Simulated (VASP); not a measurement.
# Si (Fd-3m) in VASP: a series of runs, part 2 of 2

VASP 6.6.1.

### Step 3. G0W0 quasiparticle levels, PBE

POSCAR

```
Si
1.0
    0.0000000000      2.7218511865      2.7218511865
    2.7218511865      0.0000000000      2.7218511865
    2.7218511865      2.7218511865      0.0000000000
Si
2
Direct
    0.5000000000      0.5000000000      0.5000000000
    0.7500000000      0.7500000000      0.7500000000
```

INCAR.step1

```
PREC = Accurate
ENCUT = 450
EDIFF = 1E-8
ISMEAR = 0
SIGMA = 0.01
LREAL = False
LASPH = True
NELM = 60
ALGO = Normal
LWAVE = True
LCHARG = False
GGA = PE
```

INCAR.step2

```
PREC = Accurate
ENCUT = 450
EDIFF = 1E-8
ISMEAR = 0
SIGMA = 0.01
LREAL = False
LASPH = True
NELM = 1
ALGO = Exact
LWAVE = True
LCHARG = False
GGA = PE
NBANDS = 16
LOPTICS = True
ISTART = 1
```

INCAR.step3

```
PREC = Accurate
ENCUT = 450
EDIFF = 1E-8
ISMEAR = 0
SIGMA = 0.01
LREAL = False
LASPH = True
ALGO = EVGW0
LWAVE = False
LCHARG = False
GGA = PE
NELMGW = 1
NBANDS = 16
ENCUTGW = 260
NOMEGA = 48
PRECFOCK = Fast
ISTART = 1
NBANDSGW = 12
```

KPOINTS

```
regular mesh
0
Gamma
  3 3 3
```

Potentials or basis: VASP PAW PBE potentials, release 64 (Si_GW).

Run with:

```
> cat potpaw_PBE.64/Si_GW/POTCAR > POTCAR
> cp INCAR.step1 INCAR
> mpirun -np 1 vasp_std > vasp.out
> cp INCAR.step2 INCAR
> mpirun -np 1 vasp_std > vasp.out
> cp INCAR.step3 INCAR
> mpirun -np 1 vasp_std > vasp.out
```

OUTCAR:

```text
PREC = Accurate
   ENCUT = 450
   EDIFF = 1E-8
   ISMEAR = 0
   LREAL = False
   LASPH = True
   GGA = PE
   NELMGW = 1
   ENCUTGW = 260
   PRECFOCK = Fast
   ISTART = 1

 Found      4 irreducible k-points:

 Following reciprocal coordinates:
            Coordinates               Weight
  0.000000  0.000000  0.000000      1.000000
  0.333333  0.000000  0.000000      8.000000
  0.333333  0.333333  0.000000      6.000000
 -0.333333  0.333333  0.000000     12.000000
   k-points           NKPTS =      4   k-points in BZ     NKDIM =     27   number of bands    NBANDS=     16
   number of dos      NEDOS =    301   number of ions     NIONS =      2
   total plane-waves  NPLWV =  21952
   dimension x,y,z NGX =    28 NGY =   28 NGZ =   28
   dimension x,y,z NGXF=    56 NGYF=   56 NGZF=   56
   ions per type =               2
   NGX,Y,Z   is equivalent  to a cutoff of  12.09, 12.09, 12.09 a.u.
   NGXF,Y,Z  is equivalent  to a cutoff of  24.19, 24.19, 24.19 a.u.
 SYSTEM =  unknown system
   PREC   = accura    normal or accurate (medium, high low for compatibility)
   ISTART =      1    job   : 0-new  1-cont  2-samecut
   ICHARG =      0    charge: 1-file 2-atom 10-const
   ISPIN  =      1    spin polarized calculation?
   LNONCOLLINEAR =      F non collinear calculations
   LSORBIT =      F    spin-orbit coupling
   LASPH  =      T    aspherical Exc in radial PAW
   ENCUT  =  450.0 eV  33.07 Ry    5.75 a.u.   6.66  6.66  6.66*2*pi/ulx,y,z
   NELM   =     60;   NELMIN=  2; NELMDL=  0     # of ELM steps
   EDIFF  = 0.1E-07   stopping-criterion for ELM
   LREAL  =      F    real-space projection
   EDIFFG = 0.1E-06   stopping-criterion for IOM
   NSW    =      0    number of steps for IOM
   IBRION =     -1    ionic relax: 0-MD 1-quasi-New 2-CG
   NFREE  =      0    steps in history (QN), initial steepest desc. (CG)
   ISIF   =      0    stress and relaxation
   ISYM   =      3    0-nonsym 1-usesym 2-fastsym
   POTIM  = 0.5000    time-step for ionic-motion
   TEBEG  =    0.0;   TEEND  =   0.0 temperature during run
   PSTRESS=    0.0 pullay stress
   NELECT =       8.0000    total number of electrons
   NUPDOWN=      -1.0000    fix difference up-down
   EMIN   =  10.00;   EMAX   =-10.00  energy-range for DOS
   EFERMI =   0.00;   METHOD = LEGACY
   ISMEAR =     0;   SIGMA  =   0.01  broadening in eV -4-tet -1-fermi 0-gaus
   EFERMI_NEDOS =   21; number of points for ismear=-14 and -15
   IALGO  =     38    algorithm
   IMIX   =      4    mixing-type and parameters
     AMIX     =   0.40;   BMIX     =  1.00
     AMIX_MAG =   1.60;   BMIX_MAG =  1.00
  volume/ion in A,a.u.               =      20.16       136.08
  Fermi-wavevector in a.u.,A,eV,Ry     =   0.954766  1.804247 12.402783  0.911579
  Thomas-Fermi vector in A             =   2.083543
   LORBIT       =      0    0 simple, 1 ext, 2 COOP (PROOUT), +10 PAW based schemes
   GGA     = PE    functional components
   LHFCALC =     T    Hartree Fock is set to
   PRECFOCK=fast      Normal, Fast or Accurate (Low or Medium for compatibility)
   ENCUT4O =  -1.0   cutoff for four orbital integrals eV
   NKREDX  =     1    reduce k-point grid by
   NKREDY  =     1    reduce k-point grid by
   NKREDZ  =     1    reduce k-point grid by
   AEXX    =    1.0000 exact exchange contribution
   HFSCREEN=    0.0000 screening length (either q_TF or 0.3 A-1)
   HFSCREENC=   0.0000 screening length for correlation (either q_TF or 0.3 A-1)
   ENCUTFOCK=  -1.0 apply spherical cutoff to Coloumb kernel
   IVDW    =     0    specifies the selected vdW correction
   LEPSILON=     F    determine dielectric tensor
   LRPA    =     F    only Hartree local field effects (RPA)
   LRPAFORCE           =     F    calculate RPA forces
   ENCUTGW             = 260.0    cutoff for response function in eV
   ENCUTGWSOFT         = 208.0    soft cutoff for Coulomb kernel in GW response function in eV
   ENCUTLF             =  -1.0    cutoff for local field effects
   NELMGW              =     1    number of iterations in solving QP/BSE equation
   NELMHF              =     1    number of iterations in the inner HF iteration
   NKREDLFX            =     1    NKREDLFY  =   1   NKREDLFZ  =   1
 non-spin polarized calculation
 Gauss-broadening in eV      SIGMA  =   0.01
  energy-cutoff  :      450.00
  volume of cell :       40.33
 maximum number of plane-waves:       893
 NGX is ok and might be reduce to    28
  NGX = 16; NGY = 16; NGZ = 16
   NGX = 13   NGY = 13   NGZ = 13
 maximum number of plane-waves:       389

 QP shifts <psi_nk| G(iteration)W_0 |psi_nk>: iteration 1
 for sc-GW calculations column KS-energies equals QP-energies in previous step
 and V_xc(KS)=  KS-energies - (<T + V_ion + V_H > + <T+V_H+V_ion>^1  + <V_x>^1)

 k-point   1 :       0.0000    0.0000    0.0000
  band No.  KS-energies  QP-energies   sigma(KS)   V_xc(KS)     V^pw_x(r,r')   Z            occupation Imag(sigma)

      1      -6.4325      -6.4091     -10.4033     -10.4342     -17.4248       0.7550       2.0000       1.4764
      2       5.5010       5.8810     -10.9191     -11.4221     -13.4294       0.7554       2.0000       0.0556
      3       5.5010       5.8810     -10.9191     -11.4221     -13.4294       0.7554       2.0000       0.0556
      4       5.5010       5.8810     -10.9191     -11.4221     -13.4294       0.7554       2.0000       0.0556
      5       8.0158       8.9856      -8.8023     -10.0709      -5.3656       0.7645       0.0000      -0.1056
      6       8.0158       8.9856      -8.8023     -10.0709      -5.3656       0.7645       0.0000      -0.1056
      7       8.0158       8.9856      -8.8023     -10.0709      -5.3656       0.7645       0.0000      -0.1056
      8       8.7867       9.9461      -9.5040     -11.0339      -5.5737       0.7579       0.0000      -0.1655
      9      13.1689      14.5000      -8.2415      -9.9879      -4.1513       0.7622       0.0000      -0.2215
     10      13.1689      14.5000      -8.2415      -9.9879      -4.1513       0.7622       0.0000      -0.2215
     11      13.4319      14.0628      -6.8455      -7.6090      -2.4805       0.8262       0.0000      -0.3757
     12      16.6688      17.5706      -7.1044      -8.2483      -2.1676       0.7884       0.0000      -0.6742
[... 36 lines left out ...]
      1      -3.1838      -3.0551     -10.7180     -10.9016     -16.4741       0.7006       2.0000       0.7195
      2      -1.2644      -1.1495     -10.7240     -10.8864     -15.5005       0.7079       2.0000       0.4196
      3       1.0888       1.1415      -9.7749      -9.8453     -12.9795       0.7487       2.0000       0.1952
      4       3.3836       3.6298     -10.4869     -10.8165     -13.4271       0.7469       2.0000       0.0899
      5       7.0350       7.8099      -8.1399      -9.1442      -4.7336       0.7715       0.0000      -0.1002
      6      11.2761      12.2387      -8.4600      -9.7014      -4.5675       0.7754       0.0000      -0.2104
      7      11.9137      13.0632      -8.7262     -10.2516      -4.3400       0.7536       0.0000      -0.2825
      8      12.5261      13.7144      -8.9343     -10.5050      -4.6738       0.7566       0.0000      -0.2816
      9      12.8638      13.9839      -8.7634     -10.2605      -4.1378       0.7482       0.0000      -0.3301
     10      13.1278      14.3052      -8.2397      -9.7484      -4.1666       0.7804       0.0000      -0.2935
     11      19.8065      21.0944      -7.0118      -8.6604      -2.3238       0.7813       0.0000      -0.7860
     12      20.3688      21.6555      -6.5602      -8.1740      -2.0224       0.7974       0.0000      -0.8385
```

OUTCAR.step1:

```text
PREC = Accurate
   ENCUT = 450
   EDIFF = 1E-8
   ISMEAR = 0
   LREAL = False
[... 152 lines left out ...]
      2.72185      2.72185      2.72185        -0.000000     -0.000000     -0.000000
      4.08278      4.08278      4.08278         0.000000      0.000000      0.000000
 -----------------------------------------------------------------------------------
    total drift:                                0.000000      0.000000     -0.000000

  FREE ENERGIE OF THE ION-ELECTRON SYSTEM (eV)
  ---------------------------------------------------
  free  energy   TOTEN  =       -10.2274592544 eV

  energy  without entropy=      -10.2274592544  energy(sigma->0) =      -10.22745925
```

OUTCAR.step2:

```text
PREC = Accurate
   ENCUT = 450
   EDIFF = 1E-8
   ISMEAR = 0
   LREAL = False
[... 517 lines left out ...]
     0.00000    34.11028    34.11028    34.11028    -0.00000    -0.00000     0.00000
     0.41874    34.73431    34.73431    34.73431    -0.00000    -0.00000     0.00000
     0.83749    36.79660    36.79660    36.79660    -0.00000    -0.00000     0.00000
     1.25623    40.94915    40.94915    40.94915    -0.00000    -0.00000     0.00000
     1.67497    49.05889    49.05889    49.05889    -0.00000    -0.00000     0.00000
     2.09371    67.87611    67.87611    67.87611    -0.00000    -0.00000     0.00000
[... 92 lines left out ...]
    41.03679     0.76241     0.76241     0.76241     0.00000     0.00000    -0.00000
    41.45554     0.76728     0.76728     0.76728     0.00000     0.00000    -0.00000
```

Wall time 41 s (1 thread of AMD EPYC 7R13 (Zen 3), shared host); peak memory 0.34 GiB.

These settings aren't checked as converged: the numbers below hold their error.

Results:

* Band gap on the k mesh, mean-field level: 0.70 eV, indirect (least direct gap 2.51 eV)
* Quasiparticle gap: 1.05 eV
* Least direct quasiparticle gap: 3.10 eV

Caveat: the k mesh is coarse (spacing up to 0.67 Å⁻¹), so the values aren't converged; bands, screening cutoff and mesh are small and nothing is extrapolated, so the quasiparticle values aren't converged; an odd mesh through Γ misses points on the zone boundary, where band edges often lie.

### Step 4. G0W0 quasiparticle levels, PBE

POSCAR is that of step 3.

INCAR.step1 is that of step 3.

Edit INCAR.step2 of step 3 so:

```diff
@@ -12,3 +12,3 @@
 GGA = PE
-NBANDS = 16
+NBANDS = 28
 LOPTICS = True
```

Edit INCAR.step3 of step 3 so:

```diff
@@ -12,4 +12,4 @@
 NELMGW = 1
-NBANDS = 16
-ENCUTGW = 260
+NBANDS = 28
+ENCUTGW = 200
 NOMEGA = 48
```

KPOINTS is that of step 3.

Potentials or basis: VASP PAW PBE potentials, release 64 (Si_GW).

Run with:

```
> cat potpaw_PBE.64/Si_GW/POTCAR > POTCAR
> cp INCAR.step1 INCAR
> mpirun -np 1 vasp_std > vasp.out
> cp INCAR.step2 INCAR
> mpirun -np 1 vasp_std > vasp.out
> cp INCAR.step3 INCAR
> mpirun -np 1 vasp_std > vasp.out
```

OUTCAR:

```text
PREC = Accurate
   ENCUT = 450
   EDIFF = 1E-8
   ISMEAR = 0
   LREAL = False
   LASPH = True
   GGA = PE
   NELMGW = 1
   ENCUTGW = 200
   PRECFOCK = Fast
   ISTART = 1

 Found      4 irreducible k-points:

 Following reciprocal coordinates:
            Coordinates               Weight
  0.000000  0.000000  0.000000      1.000000
[... 85 lines left out ...]
      2       5.5010       5.4389     -11.5033     -11.4221     -13.4294       0.7642       2.0000       0.0453
      3       5.5010       5.4389     -11.5033     -11.4221     -13.4294       0.7642       2.0000       0.0453
      4       5.5010       5.4389     -11.5033     -11.4221     -13.4294       0.7642       2.0000       0.0453
      5       8.0158       8.5979      -9.3148     -10.0709      -5.3656       0.7699       0.0000      -0.1315
      6       8.0158       8.5979      -9.3148     -10.0709      -5.3656       0.7699       0.0000      -0.1315
      7       8.0158       8.5979      -9.3148     -10.0709      -5.3656       0.7699       0.0000      -0.1315
      8       8.7867       9.5265     -10.0644     -11.0339      -5.5737       0.7632       0.0000      -0.1605
      9      13.1689      13.9812      -8.9118      -9.9879      -4.1513       0.7549       0.0000      -0.2771
     10      13.1689      13.9812      -8.9118      -9.9879      -4.1513       0.7549       0.0000      -0.2771
     11      13.4319      13.5645      -7.4463      -7.6090      -2.4805       0.8152       0.0000      -0.3767
     12      16.6688      16.9915      -7.8301      -8.2483      -2.1676       0.7715       0.0000      -0.6679
[... 36 lines left out ...]
      1      -3.1838      -3.3610     -11.1507     -10.9016     -16.4741       0.7116       2.0000       0.7106
      2      -1.2644      -1.4485     -11.1429     -10.8864     -15.5005       0.7179       2.0000       0.4266
      3       1.0888       0.8403     -10.1786      -9.8453     -12.9795       0.7454       2.0000       0.1734
      4       3.3836       3.2323     -11.0168     -10.8165     -13.4271       0.7553       2.0000       0.0747
      5       7.0350       7.4437      -8.6188      -9.1442      -4.7336       0.7779       0.0000      -0.1068
      6      11.2761      11.7567      -9.0783      -9.7014      -4.5675       0.7713       0.0000      -0.2667
      7      11.9137      12.6125      -9.3234     -10.2516      -4.3400       0.7529       0.0000      -0.3491
      8      12.5261      13.2190      -9.5954     -10.5050      -4.6738       0.7619       0.0000      -0.3513
      9      12.8638      13.5250      -9.3768     -10.2605      -4.1378       0.7482       0.0000      -0.3850
     10      13.1278      13.7534      -8.9475      -9.7484      -4.1666       0.7811       0.0000      -0.3730
     11      19.8065      20.2749      -8.0433      -8.6604      -2.3238       0.7591       0.0000      -0.7716
     12      20.3688      20.7339      -7.6993      -8.1740      -2.0224       0.7692       0.0000      -0.8247
```

OUTCAR.step1:

```text
PREC = Accurate
   ENCUT = 450
   EDIFF = 1E-8
   ISMEAR = 0
   LREAL = False
[... 152 lines left out ...]
      2.72185      2.72185      2.72185        -0.000000     -0.000000     -0.000000
      4.08278      4.08278      4.08278         0.000000      0.000000      0.000000
 -----------------------------------------------------------------------------------
    total drift:                                0.000000      0.000000     -0.000000

  FREE ENERGIE OF THE ION-ELECTRON SYSTEM (eV)
  ---------------------------------------------------
  free  energy   TOTEN  =       -10.2274592544 eV

  energy  without entropy=      -10.2274592544  energy(sigma->0) =      -10.22745925
```

It took 29 s on 1 thread of AMD EPYC 7R13 (Zen 3), shared host; peak memory 0.21 GiB.

These settings aren't checked as converged: the numbers below hold their error.

Results:

| Quantity | Value |
| --- | --- |
| Band gap on the k mesh, mean-field level | 0.70 eV, indirect (least direct gap 2.51 eV) |
| Quasiparticle gap | 1.14 eV |
| Least direct quasiparticle gap | 3.16 eV |

Caveat: the k mesh is coarse (spacing up to 0.67 Å⁻¹), so the values aren't converged; bands, screening cutoff and mesh are small and nothing is extrapolated, so the quasiparticle values aren't converged; an odd mesh through Γ misses points on the zone boundary, where band edges often lie.

### Step 5. For comparison

An earlier run on the cell as given: functional PBE; potentials or basis VASP PAW PBE potentials, release 64 (Si); cutoff 520 eV; k mesh 8 × 8 × 8; occupations fermi-dirac, width 0.05 eV; no spin polarisation.

- Pressure: 1.3 GPa
- Band gap on the k mesh: 0.63 eV, indirect (least direct gap 2.56 eV)
